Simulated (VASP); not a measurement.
# LaP (Fm-3m) in VASP: single point with PBEsol

Aim: the single point of LaP with PBEsol.

All numbers are computed with VASP 6.6.1; they aren't measurements. Logs are shortened: lines on timing, memory, paths and dates and some standing lists are left out, and cuts for length are marked.

**1. The cell of the first run**

It takes space group Fm-3m (No. 225, cubic). Conventional cell: a = 6.025 Å, b = 6.025 Å, c = 6.025 Å, α = 90.00°, β = 90.00°, γ = 90.00°. Within 4.0 Å of La (site symmetry m-3m) lie 6 P at 3.01 Å. Within 4.0 Å of P (site symmetry m-3m) lie 6 La at 3.01 Å.

**2. Single point, PBEsol**

File INCAR:

```
SYSTEM = LaP
PREC = Accurate ; ENCUT = 500
EDIFF = 1E-6 ; ISMEAR = -1
SIGMA = 0.1 ; LREAL = .False.
LASPH = .True. ; NELM = 200
ALGO = Normal ; ISIF = 2
LWAVE = .False. ; LCHARG = .False.
GGA = PS ; NBANDS = 15
GGA_COMPAT = .False. ; LMAXMIX = 6
```

File KPOINTS:

```
regular mesh
0
Gamma
  7 7 7
  0 0 0
```

File POSCAR:

```
LaP
1.0
    0.0000000000      3.0125000000      3.0125000000
    3.0125000000      0.0000000000      3.0125000000
    3.0125000000      3.0125000000      0.0000000000
La P
1 1
Direct
    0.0000000000      0.0000000000      0.0000000000
    0.5000000000      0.5000000000      0.5000000000
```

Potentials or basis: VASP PAW PBE potentials, release 64 (La, P).

Run with:

```sh
cat potpaw_PBE.64/La/POTCAR potpaw_PBE.64/P/POTCAR > POTCAR
mpirun -np 1 vasp_std > vasp.out
```

OUTCAR:

```text
SYSTEM = LaP
   PREC = Accurate
   ENCUT = 500
   EDIFF = 1E-6
   ISMEAR = -1
   LREAL = .False.
   LASPH = .True.
   NELM = 200
   ISIF = 2
   GGA = PS

 ion  position               nearest neighbor table
   1  0.000  0.000  0.000-   2 3.01   2 3.01   2 3.01   2 3.01   2 3.01   2 3.01
   2  0.500  0.500  0.500-   1 3.01   1 3.01   1 3.01   1 3.01   1 3.01   1 3.01

  LATTYP: Found a face centered cubic cell.
 ALAT       =     6.0250000000

  Lattice vectors:

 A1 = (   0.0000000000,   3.0125000000,   3.0125000000)
 A2 = (   3.0125000000,   0.0000000000,   3.0125000000)
 A3 = (   3.0125000000,   3.0125000000,   0.0000000000)

Analysis of symmetry for initial positions (statically):
=====================================================================
 Subroutine PRICEL returns:
 Original cell was already a primitive cell.

 Routine SETGRP: Setting up the symmetry group for a
 face centered cubic supercell.

 Subroutine GETGRP returns: Found 48 space group operations
 (whereof 48 operations were pure point group operations)
 out of a pool of 48 trial point group operations.

The static configuration has the point symmetry O_h .

Analysis of symmetry for dynamics (positions and initial velocities):
=====================================================================
 Subroutine PRICEL returns:
 Original cell was already a primitive cell.

 Routine SETGRP: Setting up the symmetry group for a
 face centered cubic supercell.

 Subroutine GETGRP returns: Found 48 space group operations
 (whereof 48 operations were pure point group operations)
 out of a pool of 48 trial point group operations.

The dynamic configuration has the point symmetry O_h .

 Subroutine INISYM returns: Found 48 space group operations
 (whereof 48 operations are pure point group operations),
 and found     1 'primitive' translations

----------------------------------------------------------------------------------------

                                     Primitive cell

  volume of cell :      54.6778

  direct lattice vectors                    reciprocal lattice vectors
     0.000000000  3.012500000  3.012500000    -0.165975104  0.165975104  0.165975104
     3.012500000  0.000000000  3.012500000     0.165975104 -0.165975104  0.165975104
     3.012500000  3.012500000  0.000000000     0.165975104  0.165975104 -0.165975104

  length of vectors
     4.260318357  4.260318357  4.260318357     0.287477312  0.287477312  0.287477312

  position of ions in fractional coordinates (direct lattice)
     0.000000000  0.000000000  0.000000000
     0.500000000  0.500000000  0.500000000

  ion indices of the primitive-cell ions
   primitive index   ion index
                 1           1
                 2           2

----------------------------------------------------------------------------------------

 KPOINTS: regular mesh

Automatic generation of k-mesh.
 Grid dimensions read from file:
 generate k-points for:    7    7    7

 Generating k-lattice:

  Cartesian coordinates                     Fractional coordinates (reciprocal lattice)
    -0.023710729  0.023710729  0.023710729     0.142857143  0.000000000  0.000000000
     0.023710729 -0.023710729  0.023710729     0.000000000  0.142857143  0.000000000
     0.023710729  0.023710729 -0.023710729     0.000000000  0.000000000  0.142857143

  Length of vectors
     0.041068187  0.041068187  0.041068187

  Shift w.r.t. Gamma in fractional coordinates (k-lattice)
     0.000000000  0.000000000  0.000000000

 Subroutine IBZKPT returns following result:
 ===========================================

 Found     20 irreducible k-points:

 Following reciprocal coordinates:
            Coordinates               Weight
  0.000000  0.000000  0.000000      1.000000
  0.142857  0.000000  0.000000      8.000000
  0.285714  0.000000  0.000000      8.000000
  0.428571  0.000000  0.000000      8.000000
  0.142857  0.142857  0.000000      6.000000
  0.285714  0.142857  0.000000     24.000000
[... 12 lines left out ...]
 -0.428571  0.428571  0.142857     24.000000
 -0.285714  0.428571  0.142857     24.000000
   k-points           NKPTS =     20   k-points in BZ     NKDIM =     20   number of bands    NBANDS=     15
   number of dos      NEDOS =    301   number of ions     NIONS =      2
   total plane-waves  NPLWV =  32768
   dimension x,y,z NGX =    32 NGY =   32 NGZ =   32
   dimension x,y,z NGXF=    64 NGYF=   64 NGZF=   64
   ions per type =               1   1
   NGX,Y,Z   is equivalent  to a cutoff of  12.49, 12.49, 12.49 a.u.
   NGXF,Y,Z  is equivalent  to a cutoff of  24.97, 24.97, 24.97 a.u.
 SYSTEM =  LaP
   PREC   = accura    normal or accurate (medium, high low for compatibility)
   ISTART =      0    job   : 0-new  1-cont  2-samecut
   ICHARG =      2    charge: 1-file 2-atom 10-const
   ISPIN  =      1    spin polarized calculation?
   LNONCOLLINEAR =      F non collinear calculations
   LSORBIT =      F    spin-orbit coupling
   LASPH  =      T    aspherical Exc in radial PAW
   ENCUT  =  500.0 eV  36.75 Ry    6.06 a.u.   7.77  7.77  7.77*2*pi/ulx,y,z
   NELM   =    200;   NELMIN=  2; NELMDL= -5     # of ELM steps
   EDIFF  = 0.1E-05   stopping-criterion for ELM
   LREAL  =      F    real-space projection
   EDIFFG = 0.1E-04   stopping-criterion for IOM
   NSW    =      0    number of steps for IOM
   IBRION =     -1    ionic relax: 0-MD 1-quasi-New 2-CG
   NFREE  =      0    steps in history (QN), initial steepest desc. (CG)
   ISIF   =      2    stress and relaxation
   ISYM   =      2    0-nonsym 1-usesym 2-fastsym
   POTIM  = 0.5000    time-step for ionic-motion
   TEBEG  =    0.0;   TEEND  =   0.0 temperature during run
   PSTRESS=    0.0 pullay stress
   NELECT =      16.0000    total number of electrons
   NUPDOWN=      -1.0000    fix difference up-down
   EMIN   =  10.00;   EMAX   =-10.00  energy-range for DOS
   EFERMI =   0.00;   METHOD = LEGACY
   ISMEAR =    -1;   SIGMA  =   0.10  broadening in eV -4-tet -1-fermi 0-gaus
   EFERMI_NEDOS =   21; number of points for ismear=-14 and -15
   IALGO  =     38    algorithm
   IMIX   =      4    mixing-type and parameters
     AMIX     =   0.40;   BMIX     =  1.00
     AMIX_MAG =   1.60;   BMIX_MAG =  1.00
  volume/ion in A,a.u.               =      27.34       184.49
  Fermi-wavevector in a.u.,A,eV,Ry     =   1.086870  2.053887 16.072390  1.181287
  Thomas-Fermi vector in A             =   2.223017
   LORBIT       =      0    0 simple, 1 ext, 2 COOP (PROOUT), +10 PAW based schemes
   GGA     = PS    functional components
   LHFCALC =     F    Hartree Fock is set to
   AEXX    =    0.0000 exact exchange contribution
   IVDW    =     0    specifies the selected vdW correction
   LEPSILON=     F    determine dielectric tensor
   LRPA    =     F    only Hartree local field effects (RPA)
 non-spin polarized calculation
  energy-cutoff  :      500.00
  volume of cell :       54.68
 maximum number of plane-waves:      1411
   NGX = 15   NGY = 15   NGZ = 15

 number of electron      15.9999999 magnetization

 Free energy of the ion-electron system (eV)
  ---------------------------------------------------
  ext. energy  EPLUGINS =         0.00000000
  ---------------------------------------------------
  free energy    TOTEN  =       -14.22135143 eV

  energy without entropy =      -14.21020268  energy(sigma->0) =      -14.21577705

 E-fermi :   6.4252     XC(G=0):  -9.8513

 val. band max:        6.2582136749   @ k =   0.4286   0.4286   0.0000
 cond. band min:       6.4669417704   @ k =   0.0000   0.0000   0.0000
 fundamental gap:      0.2087280956
 Fermi energy:         6.4252441474

 k-point     1 :       0.0000    0.0000    0.0000
  band No.  band energies     occupation
      1     -25.3598      2.00000
      2      -8.8820      2.00000
      3      -8.8820      2.00000
      4      -8.8820      2.00000
      5      -2.8054      2.00000
      6       6.4669      0.79448
      7       6.4669      0.79448
      8       6.4669      0.79448
      9       8.0953      0.00000
     10       8.0953      0.00000
     11       8.0953      0.00000
     12       8.9706      0.00000
     13       8.9706      0.00000
     14       9.0764      0.00000
     15       9.6683      0.00000

 k-point     2 :       0.1429    0.0000    0.0000
  band No.  band energies     occupation
      1     -25.3505      2.00000
      2      -9.0301      2.00000
      3      -8.8920      2.00000
      4      -8.8920      2.00000
      5      -2.5347      2.00000
      6       5.6062      1.99945
      7       5.9268      1.98640
      8       5.9268      1.98640
      9       8.1253      0.00000
     10       8.3710      0.00000
     11       8.3710      0.00000
     12       9.2920      0.00000
     13       9.2920      0.00000
     14       9.3164      0.00000
     15       9.6708      0.00000

 k-point     3 :       0.2857    0.0000    0.0000
  band No.  band energies     occupation
      1     -25.3297      2.00000
      2      -9.3327      2.00000
      3      -8.9142      2.00000
      4      -8.9142      2.00000
      5      -1.9169      2.00000
      6       4.2801      2.00000
      7       5.1675      1.99999
      8       5.1675      1.99999
      9       8.3576      0.00000
     10       8.9149      0.00000
     11       8.9149      0.00000
     12       9.4721      0.00000
     13       9.4721      0.00000
     14       9.5387      0.00000
     15       9.6765      0.00000

 k-point     4 :       0.4286    0.0000    0.0000
  band No.  band energies     occupation
      1     -25.3129      2.00000
      2      -9.5521      2.00000
      3      -8.9317      2.00000
      4      -8.9317      2.00000
      5      -1.3818      2.00000
      6       3.3956      2.00000
      7       4.7331      2.00000
      8       4.7331      2.00000
      9       8.8034      0.00000
     10       9.1968      0.00000
     11       9.1968      0.00000
     12       9.5159      0.00000
     13       9.5159      0.00000
     14       9.6089      0.00000
     15       9.6811      0.00000
[... 235 lines left out ...]
 k-point    18 :      -0.4286    0.2857    0.1429
  band No.  band energies     occupation
      1     -25.3027      2.00000
      2      -9.4140      2.00000
      3      -9.1190      2.00000
      4      -9.0011      2.00000
      5      -1.7733      2.00000
      6       4.0998      2.00000
      7       5.0128      2.00000
      8       5.2589      1.99998
      9       8.3998      0.00000
     10       9.0543      0.00000
     11       9.3162      0.00000
     12       9.4276      0.00000
     13       9.5060      0.00000
     14       9.5960      0.00000
     15       9.6419      0.00000

 k-point    19 :      -0.4286    0.4286    0.1429
  band No.  band energies     occupation
      1     -25.2975      2.00000
      2      -9.3487      2.00000
      3      -9.1326      2.00000
      4      -9.0883      2.00000
      5      -2.1234      2.00000
      6       4.9438      2.00000
      7       5.3798      1.99994
      8       5.5206      1.99976
      9       7.5417      0.00003
     10       9.2279      0.00000
     11       9.4026      0.00000
     12       9.4470      0.00000
     13       9.4859      0.00000
     14       9.5884      0.00000
     15       9.6752      0.00000

 k-point    20 :      -0.2857    0.4286    0.1429
  band No.  band energies     occupation
      1     -25.2961      2.00000
      2      -9.2734      2.00000
      3      -9.2618      2.00000
      4      -9.0727      2.00000
      5      -1.9724      2.00000
      6       4.5687      2.00000
      7       5.3028      1.99997
      8       5.3390      1.99996
      9       8.3146      0.00000
     10       8.8889      0.00000
     11       9.3958      0.00000
     12       9.4415      0.00000
     13       9.4991      0.00000
     14       9.5913      0.00000
     15       9.6309      0.00000

------------------------ aborting loop because EDIFF is reached ----------------------------------------

  FORCE on cell =-STRESS in cart. coord.  units (eV):
  Direction    XX          YY          ZZ          XY          YZ          ZX
  --------------------------------------------------------------------------------------
  -------------------------------------------------------------------------------------
  Total       -0.6127821     -0.6127821     -0.6127821     -0.0000000     -0.0000000      0.0000000
  in kB      -17.9558303    -17.9558303    -17.9558303     -0.0000000     -0.0000000      0.0000000
  external PRESSURE =     -17.9558303 kB  Pullay stress =       0.0000000 kB

 VOLUME and BASIS-vectors are now :
 -----------------------------------------------------------------------------
  energy-cutoff  :      500.00
  volume of cell :       54.68
      direct lattice vectors                 reciprocal lattice vectors
     0.000000000  3.012500000  3.012500000    -0.165975104  0.165975104  0.165975104
     3.012500000  0.000000000  3.012500000     0.165975104 -0.165975104  0.165975104
     3.012500000  3.012500000  0.000000000     0.165975104  0.165975104 -0.165975104

 POSITION                                       TOTAL-FORCE (eV/Angst)
 -----------------------------------------------------------------------------------
      0.00000      0.00000      0.00000         0.000000      0.000000      0.000000
      3.01250      3.01250      3.01250         0.000000      0.000000      0.000000
 -----------------------------------------------------------------------------------
    total drift:                                0.000000     -0.000000     -0.000000

  FREE ENERGIE OF THE ION-ELECTRON SYSTEM (eV)
  ---------------------------------------------------
  free  energy   TOTEN  =       -14.2213514254 eV

  energy  without entropy=      -14.2102026796  energy(sigma->0) =      -14.21577705
```

It took 21 s on 1 thread of Intel Xeon Platinum 8488C (Sapphire Rapids), shared host; peak memory 0.18 GiB.

What came out:

```
Free energy            : -14.2214 eV
Pressure               : -1.8 GPa
Band gap on the k mesh : zero (bands 8 and 9 overlap by 0.21 eV)
```

Caveat: semilocal functionals underestimate gaps, and a narrow one can read as zero; the PAW data sets were made with another functional, which shifts forces and pressure a little; spin-orbit coupling is left out, which moves the levels of the heavy elements.

The gap in the log of VASP goes by the Fermi energy; the results here count the filled bands.